Nb₄SiSb₂ is built of columns. Silicon atoms stand in chains along the c axis of a tetragonal I4/mcm cell, each inside an antiprism of eight niobium atoms. Antimony joins the columns, and one short Nb–Nb contact links each niobium directly to the next column. Between the columns run empty channels lined by antimony. The length c therefore measures the Si–Si repeat, while a measures how closely the columns pack.

The structure comes from "Discovery of superconductivity in Nb4SiSb2 with a V4SiSb2-type structure and implications of interstitial doping on its physical properties" (2022, doi:10.1039/d2tc01510b). A single crystal was measured at 160 K and a powder at room temperature.

| quantity, as the paper describes it | measured | unit | conditions | method | source |
| --- | --- | --- | --- | --- | --- |
| a | 10.3638 ± 0.0002 | Å | 160 K | single-crystal XRD; crystal from solid-state reaction at 1100 C | this paper |
| c | 4.9151 ± 0.0002 | Å | 160 K | single-crystal XRD; crystal from solid-state reaction at 1100 C | this paper |
| a | 10.3686 ± 0.0004 | Å | room temperature | powder XRD, Rietveld; polycrystalline, solid-state reaction | this paper |
| c | 4.9193 ± 0.0002 | Å | room temperature | powder XRD, Rietveld; polycrystalline, solid-state reaction | this paper |
| bond length: Si-Si along c chains | 2.4576 ± 0.0001 | Å | 160 K | single-crystal XRD; crystal from solid-state reaction | this paper |
| bond length: Si-Nb | 2.6252 ± 0.0006 | Å | 160 K | single-crystal XRD; crystal from solid-state reaction | this paper |
| bond length: Nb-Nb between adjacent columns | 3.0449 ± 0.0013 | Å | 160 K | single-crystal XRD; crystal from solid-state reaction | this paper |
| bond length: Nb-Sb shortest | 2.8238 ± 0.0007 | Å | 160 K | single-crystal XRD; crystal from solid-state reaction | this paper |

The brackets behind these errors express the precision of the fit. The powder cell is longer by 0.0048 Å in a and 0.0042 Å in c. That is the direction of thermal expansion, but sample and method changed as well. The Si–Si distance is c/2 by symmetry and tests nothing that c doesn't.

**Why r2SCAN**

Covalent chains, metallic Nb–Nb contacts and an open channel make different demands on a functional. LDA usually binds too strongly and PBE too weakly. PBEsol corrects much of this in dense solids, but with one compromise for all kinds of bond. r2SCAN also uses the kinetic-energy density, which lets it tell covalent, metallic and weak bonding apart, and it contains some medium-range attraction. An experienced user would hope for lengths within about half a per cent, at a few times the usual cost of a PBE run with equal settings. A hybrid would cost far more, and exact exchange often serves metals badly.

One known risk of r2SCAN in metals, exaggerated magnetism, can be set aside: the compound is a Pauli paramagnet from 10 to 300 K, so a calculation without spin polarisation is appropriate.

**The runs**

In the VASP input below, `ISIF = 3` relaxes cell and atoms together, `METAGGA = R2SCAN` selects the functional, and `ENCUT = 600` with a 6×6×6 mesh sets the numerical quality. The start cell comes from an earlier relaxation, so that the plane-wave basis is rebuilt for nearly the final cell.

Input file:

```
=== INCAR ===
  PREC = Accurate
  ENCUT = 600
  EDIFF = 1E-7
  ISMEAR = 0
  SIGMA = 0.03
  LREAL = F
  LASPH = T
  NELM = 80
  ALGO = Normal
  ISIF = 3
  LWAVE = F
  LCHARG = F
  METAGGA = R2SCAN
  LMIXTAU = T
  IBRION = 2
  NSW = 90
  EDIFFG = -0.005
  KPAR = 4
=== KPOINTS ===
Automatic mesh
0
Gamma
  6 6 6
=== POSCAR ===
Nb4SiSb2
1.0
   -5.2230331260      5.2230331260      2.4593494955
    5.2230331260     -5.2230331260      2.4593494955
    5.2230331260      5.2230331260     -2.4593494955
  Nb              Si              Sb
     8     2     4
Direct
     0.0847376230258022    0.7951538063112198    0.8798914293370221
     0.9152623769741978    0.2048461936887801    0.1201085706629779
     0.7951538063112198    0.9152623769741978    0.7104161832854107
     0.2048461936887801    0.0847376230258022    0.2895838167145893
     0.4152623769741978    0.2951538063112200    0.7104161832854107
     0.5847376230258022    0.7048461936887802    0.2895838167145893
     0.7048461936887802    0.4152623769741978    0.1201085706629779
     0.2951538063112200    0.5847376230258022    0.8798914293370221
     0.2500000000000000    0.2500000000000000    0.0000000000000000
     0.7500000000000000    0.7500000000000000    0.0000000000000000
     0.8581142957232580    0.6418857042767420    0.5000000000000000
     0.1418857042767420    0.3581142957232580    0.5000000000000000
     0.6418857042767420    0.1418857042767420    0.7837714085534910
     0.3581142957232580    0.8581142957232580    0.2162285914465089
=== PAW datasets ===
Nb_sv Si Sb (PBE set)
[the cell comes from an earlier relaxation]
```

Command:

```
mpirun -np 4 vasp_std > vasp.out
```

Output ([...] marks what is left out):

```
--- OSZICAR ---
   1 F= -.32645034E+03 E0= -.32644801E+03  d E =-.326450E+03
   2 F= -.32645038E+03 E0= -.32644804E+03  d E =-.395296E-04
   3 F= -.32645038E+03 E0= -.32644805E+03  d E =-.451348E-04
[...]
   5 F= -.32645041E+03 E0= -.32644806E+03  d E =-.159418E-04
   6 F= -.32645041E+03 E0= -.32644806E+03  d E =-.158540E-04
   7 F= -.32645042E+03 E0= -.32644807E+03  d E =-.150275E-04
--- OUTCAR ---
 The point group associated with its full space group is D_4h.
 Subroutine INISYM returns: Found 16 space group operations
[...]
  in kB       -0.1817938     -0.1817938     -0.2320654      0.0000000      0.0000000      0.0000000
  external PRESSURE =      -0.1985510 kB  Pullay stress =       0.0000000 kB
[...]
 VOLUME and BASIS-vectors are now :
  energy-cutoff  :      600.00
  volume of cell :      268.41
      direct lattice vectors                 reciprocal lattice vectors
    -5.223328041  5.223328041  2.459529751     0.000000000  0.095724411  0.203290893
     5.223328041 -5.223328041  2.459529751     0.095724411  0.000000000  0.203290893
     5.223328041  5.223328041 -2.459529751     0.095724411  0.095724411  0.000000000
[...]
 POSITION                                       TOTAL-FORCE (eV/Angst)
      8.30628      0.88422      0.00000         0.002283      0.001305     -0.000000
     -3.08296      4.33910      2.45953        -0.002283     -0.001305      0.000000
      4.33910      3.08296      2.45953        -0.001305      0.002283      0.000000
      0.88422      2.14037     -0.00000         0.001305     -0.002283     -0.000000
      3.08296      4.33910      0.00000         0.002283     -0.001305      0.000000
      2.14037      0.88422      2.45953        -0.002283      0.001305     -0.000000
     -0.88422      2.14037      2.45953        -0.001305     -0.002283      0.000000
      6.10755      3.08296      0.00000         0.001305      0.002283     -0.000000
      0.00000      0.00000      1.22976         0.000000     -0.000000      0.000000
      0.00000      0.00000      3.68929         0.000000     -0.000000      0.000000
      1.48329      3.74003      2.45953         0.003013     -0.003013      0.000000
      3.74003      1.48329      0.00000        -0.003013      0.003013      0.000000
      1.48329      6.70662     -0.00000         0.003013      0.003013     -0.000000
      3.74003     -1.48329      2.45953        -0.003013     -0.003013      0.000000
[...]
  FREE ENERGIE OF THE ION-ELECTRON SYSTEM (eV)
  free  energy   TOTEN  =      -326.4504207976 eV
  energy  without entropy=     -326.4457197746  energy(sigma->0) =     -326.44807029
[...]
 reached required accuracy - stopping structural energy minimisation
[...]
```

It took 46 min of wall time (3 h of CPU time) on 4 MPI ranks of Intel Xeon 6975P-C (Granite Rapids), shared host; peak memory 1.1 GiB.

The relaxation reached its force criterion, and the remaining pressure of −0.2 kB is negligible. Doubling the components of the lattice vectors gives a and c. The niobium atoms at (8.30628, 0.88422, 0) and (6.10755, 3.08296, 0) form the contact between columns; their equal heights show that it lies flat in the ab plane. With the first relaxation included, the r2SCAN cell took 8.2 h of CPU time.

The cheap check uses PBE with half the cutoff, a 3×3×3 mesh and a different niobium dataset, Nb_pv in place of Nb_sv.

Input:

```
=== INCAR ===
ALGO     = Normal         # electronic algorithm
EDIFF    = 1E-7           # SCF threshold, eV
EDIFFG   = -0.005         # ionic threshold
ENCUT    = 300            # plane-wave cutoff, eV
GGA      = PE             # functional
IBRION   = 2              # ionic algorithm
ISIF     = 3              # what is computed and relaxed
ISMEAR   = 0              # smearing method
LASPH    = T              # aspherical terms in the spheres
LCHARG   = F              # write CHGCAR
LREAL    = F              # projectors in reciprocal space
LWAVE    = F              # write WAVECAR
NELM     = 80             # most SCF steps
NSW      = 90             # ionic steps
PREC     = Accurate       # precision mode
SIGMA    = 0.03           # smearing width, eV
=== KPOINTS ===
k-points
0
Gamma
  3 3 3
=== POSCAR ===
Nb4SiSb2
1.0
   -5.2276015094      5.2276015094      2.4755489091
    5.2276015094     -5.2276015094      2.4755489091
    5.2276015094      5.2276015094     -2.4755489091
  Nb              Si              Sb
     8     2     4
Direct
     0.0846752705688801    0.7939615833663899    0.8786368539352701
     0.9153247294311199    0.2060384166336102    0.1213631460647301
     0.7939615833663899    0.9153247294311199    0.7092863127975028
     0.2060384166336102    0.0846752705688801    0.2907136872024974
     0.4153247294311199    0.2939615833663898    0.7092863127975028
     0.5846752705688801    0.7060384166336101    0.2907136872024974
     0.7060384166336101    0.4153247294311199    0.1213631460647301
     0.2939615833663898    0.5846752705688801    0.8786368539352701
     0.2500000000000000    0.2500000000000000    1.0000000000000000
     0.7500000000000000    0.7500000000000000    1.0000000000000000
     0.8595967695462033    0.6404032304537967    0.5000000000000000
     0.1404032304537965    0.3595967695462034    0.5000000000000000
     0.6404032304537967    0.1404032304537965    0.7808064609076003
     0.3595967695462034    0.8595967695462033    0.2191935390923999
=== PAW datasets ===
Nb_pv Si Sb (PBE set)
[the cell comes from an earlier relaxation]
```

Launched with:

```
mpirun -np 4 vasp_std > vasp.out
```

Printed output ([...] marks what is left out):

```
--- OSZICAR ---
   1 F= -.11448778E+03 E0= -.11448347E+03  d E =-.114488E+03
   2 F= -.11448781E+03 E0= -.11448352E+03  d E =-.350824E-04
   3 F= -.11448783E+03 E0= -.11448355E+03  d E =-.476340E-04
[...]
   8 F= -.11448788E+03 E0= -.11448369E+03  d E =-.497515E-04
   9 F= -.11448789E+03 E0= -.11448370E+03  d E =-.807999E-05
  10 F= -.11448790E+03 E0= -.11448370E+03  d E =-.211281E-04
--- OUTCAR ---
 The point group associated with its full space group is D_4h.
 Subroutine INISYM returns: Found 16 space group operations
[...]
  in kB        0.0504942      0.0504942      0.1628669      0.0000000     -0.0000000      0.0000000
  external PRESSURE =       0.0879518 kB  Pullay stress =       0.0000000 kB
[...]
 VOLUME and BASIS-vectors are now :
  energy-cutoff  :      300.00
  volume of cell :      270.73
      direct lattice vectors                 reciprocal lattice vectors
    -5.229278167  5.229278167  2.475093616     0.000000000  0.095615491  0.202012561
     5.229278167 -5.229278167  2.475093616     0.095615491  0.000000000  0.202012561
     5.229278167  5.229278167 -2.475093616     0.095615491  0.095615491  0.000000000
[...]
 POSITION                                       TOTAL-FORCE (eV/Angst)
      8.30482      0.88448      0.00000        -0.002728     -0.000817      0.000000
     -3.07554      4.34480      2.47509         0.002728      0.000817     -0.000000
      4.34480      3.07554      2.47509         0.000817     -0.002728      0.000000
      0.88448      2.15374     -0.00000        -0.000817      0.002728     -0.000000
      3.07554      4.34480      0.00000        -0.002728      0.000817      0.000000
      2.15374      0.88448      2.47509         0.002728     -0.000817     -0.000000
     -0.88448      2.15374      2.47509         0.000817      0.002728     -0.000000
      6.11375      3.07554     -0.00000        -0.000817     -0.002728      0.000000
      0.00000      0.00000      1.23755        -0.000000      0.000000      0.000000
      0.00000      0.00000      3.71264        -0.000000      0.000000      0.000000
      1.47013      3.75914      2.47509         0.002172     -0.002172      0.000000
      3.75914      1.47013      0.00000        -0.002172      0.002172     -0.000000
      1.47013      6.69941      0.00000         0.002172      0.002172      0.000000
      3.75914     -1.47013      2.47509        -0.002172     -0.002172     -0.000000
[...]
  FREE ENERGIE OF THE ION-ELECTRON SYSTEM (eV)
  free  energy   TOTEN  =      -114.4879043366 eV
  energy  without entropy=     -114.4795002346  energy(sigma->0) =     -114.48370229
[...]
 reached required accuracy - stopping structural energy minimisation
[...]
```

The run used 2.8 min of wall time (11 min of CPU time) on 4 MPI ranks of Intel Xeon Platinum 8259CL at 2.50GHz (Skylake/Cascade Lake), shared host; peak memory 0.18 GiB.

Its whole chain took 25 min of CPU time, on another processor and with these lighter settings, so the two times don't give the price of the functional. A fairer partner is the PBE chain with the same cutoff, mesh and datasets as r2SCAN, on the same processor model: it took about 2.1 h against 8.2 h, though with fewer ionic steps.

**What came out**

The two levels compare with experiment as follows.

| quantity | unit | measured | r2SCAN: value, miss | PBE, coarse k mesh, 300 eV: value, miss |
| --- | --- | --- | --- | --- |
| Lattice constant a, 160 K | Å | 10.3638 ± 0.0002 | 10.447, +0.083 (+0.8 %) | 10.459, +0.095 (+0.9 %) |
| Lattice constant c, 160 K | Å | 4.9151 ± 0.0002 | 4.919, +0.004 (+0.1 %) | 4.950, +0.035 (+0.7 %) |
| Lattice constant a, 300 K | Å | 10.3686 ± 0.0004 | 10.447, +0.078 (+0.8 %) | 10.459, +0.090 (+0.9 %) |
| Lattice constant c, 300 K | Å | 4.9193 ± 0.0002 | 4.919, 0.000 | 4.950, +0.031 (+0.6 %) |
| Si–Si distance along c | Å | 2.4576 ± 0.0001 | 2.460, +0.002 (+0.1 %) | 2.475, +0.017 (+0.7 %) |
| Si–Nb distance | Å | 2.6252 ± 0.0006 | 2.622, −0.003 (−0.1 %) | 2.637, +0.012 (+0.4 %) |
| Nb–Nb distance between columns | Å | 3.0449 ± 0.0013 | 3.109, +0.065 (+2.1 %) | 3.099, +0.054 (+1.8 %) |
| Shortest Nb–Sb distance | Å | 2.8238 ± 0.0007 | 2.857, +0.033 (+1.2 %) | 2.850, +0.026 (+0.9 %) |

r2SCAN describes the columns well: c at 160 K and the Si–Nb distance both lie within about 0.1 %. Their packing is too loose, and here r2SCAN misses the half per cent hoped for. The excess of 0.8 % in a goes with a Nb–Nb contact between columns that is 2.1 % too long and a shortest Nb–Sb distance 1.2 % too long. The shortest Nb–Nb contact inside a column, by contrast, is 3.029 Å against a measured 3.0275 Å; for this same contact the other fine-mesh levels give 3.003 to 3.045 Å.

Temperature can't repair this. The calculation has static nuclei, and vibrations should lengthen the real cell, by a rough 0.1 to 0.3 % at 160 K going by recalled values for other solids rather than by these runs. The thermal part looks small here, since the cell grows by less than 0.1 % up to room temperature, which favours the lower end. Allowing for vibrations makes the miss in a larger, and turns the near-perfect c into a slight overestimate. Spin–orbit coupling is also absent, but its effect on these lengths should be much smaller than the miss. Nor would accidental filling of the channels in the sample help: copper, palladium or platinum there enlarges the measured cell, so a truly empty crystal would be smaller still and the miss in a larger.

The mesh deserves more suspicion. All six levels treat this metal with a mesh and narrow smearing chosen for a semiconductor, and the small gap between F and E0 in the output doesn't bound the resulting error. An r2SCAN relaxation with a denser mesh and broader smearing would settle the effect on the cell.

The remaining levels, all at 600 eV and 6×6×6, help to place the error.

| quantity | unit | measured | LDA: value, miss | PBE+D3(BJ): value, miss | PBE: value, miss | PBEsol: value, miss |
| --- | --- | --- | --- | --- | --- | --- |
| Lattice constant a, 160 K | Å | 10.3638 ± 0.0002 | 10.260, −0.104 (−1.0 %) | 10.279, −0.085 (−0.8 %) | 10.445, +0.081 (+0.8 %) | 10.322, −0.042 (−0.4 %) |
| Lattice constant c, 160 K | Å | 4.9151 ± 0.0002 | 4.869, −0.046 (−0.9 %) | 4.884, −0.031 (−0.6 %) | 4.940, +0.025 (+0.5 %) | 4.895, −0.020 (−0.4 %) |
| Lattice constant a, 300 K | Å | 10.3686 ± 0.0004 | 10.260, −0.109 (−1.1 %) | 10.279, −0.089 (−0.9 %) | 10.445, +0.076 (+0.7 %) | 10.322, −0.046 (−0.4 %) |
| Lattice constant c, 300 K | Å | 4.9193 ± 0.0002 | 4.869, −0.050 (−1.0 %) | 4.884, −0.035 (−0.7 %) | 4.940, +0.021 (+0.4 %) | 4.895, −0.024 (−0.5 %) |
| Si–Si distance along c | Å | 2.4576 ± 0.0001 | 2.434, −0.023 (−0.9 %) | 2.442, −0.015 (−0.6 %) | 2.470, +0.012 (+0.5 %) | 2.448, −0.010 (−0.4 %) |
| Si–Nb distance | Å | 2.6252 ± 0.0006 | 2.597, −0.028 (−1.1 %) | 2.606, −0.019 (−0.7 %) | 2.631, +0.006 (+0.2 %) | 2.610, −0.015 (−0.6 %) |
| Nb–Nb distance between columns | Å | 3.0449 ± 0.0013 | 3.015, −0.030 (−1.0 %) | 3.006, −0.038 (−1.3 %) | 3.092, +0.047 (+1.5 %) | 3.037, −0.008 (−0.2 %) |
| Shortest Nb–Sb distance | Å | 2.8238 ± 0.0007 | 2.800, −0.024 (−0.9 %) | 2.804, −0.019 (−0.7 %) | 2.854, +0.030 (+1.1 %) | 2.818, −0.006 (−0.2 %) |

Going from the coarse to the fine PBE settings changes a by 0.014 Å and c by 0.010 Å. This suggests that the mesh is not the main cause of an excess of 0.083 Å, though cutoff and niobium dataset changed along with it and their effects may partly cancel. It also means that agreement in c to a few thousandths of an ångström may be partly fortunate.

Fine-mesh PBE gives practically the same a as r2SCAN, so the dearer functional gained nothing in the packing of the columns. Even the coarse PBE check comes nearer than r2SCAN for both contacts in the plane. PBEsol is the nearest level for a and for both contacts in the plane, and the allowance for vibrations improves its a further. The lead of r2SCAN over PBEsol in c shrinks under that allowance and would be gone once the shift passes about 0.008 Å, a little below the middle of the range, so c doesn't separate the two firmly; its lead in Si–Nb could shrink but would remain. For this cell PBEsol would have been the better choice, and as a simpler functional it would normally be expected to cost less.

Why r2SCAN spaces the columns too widely remains open. The frozen atomic cores were made with PBE and used unchanged with r2SCAN (as with PBEsol), and these runs can't separate their effect from that of the functional. Missing attraction between the columns is another conjecture. Adding D3(BJ) to PBE does pull them together, but too far: a falls to 10.279 Å, and c and Si–Nb become too short as well. PBEsol comes closer without any dispersion term, so these runs don't single out dispersion as the cause.
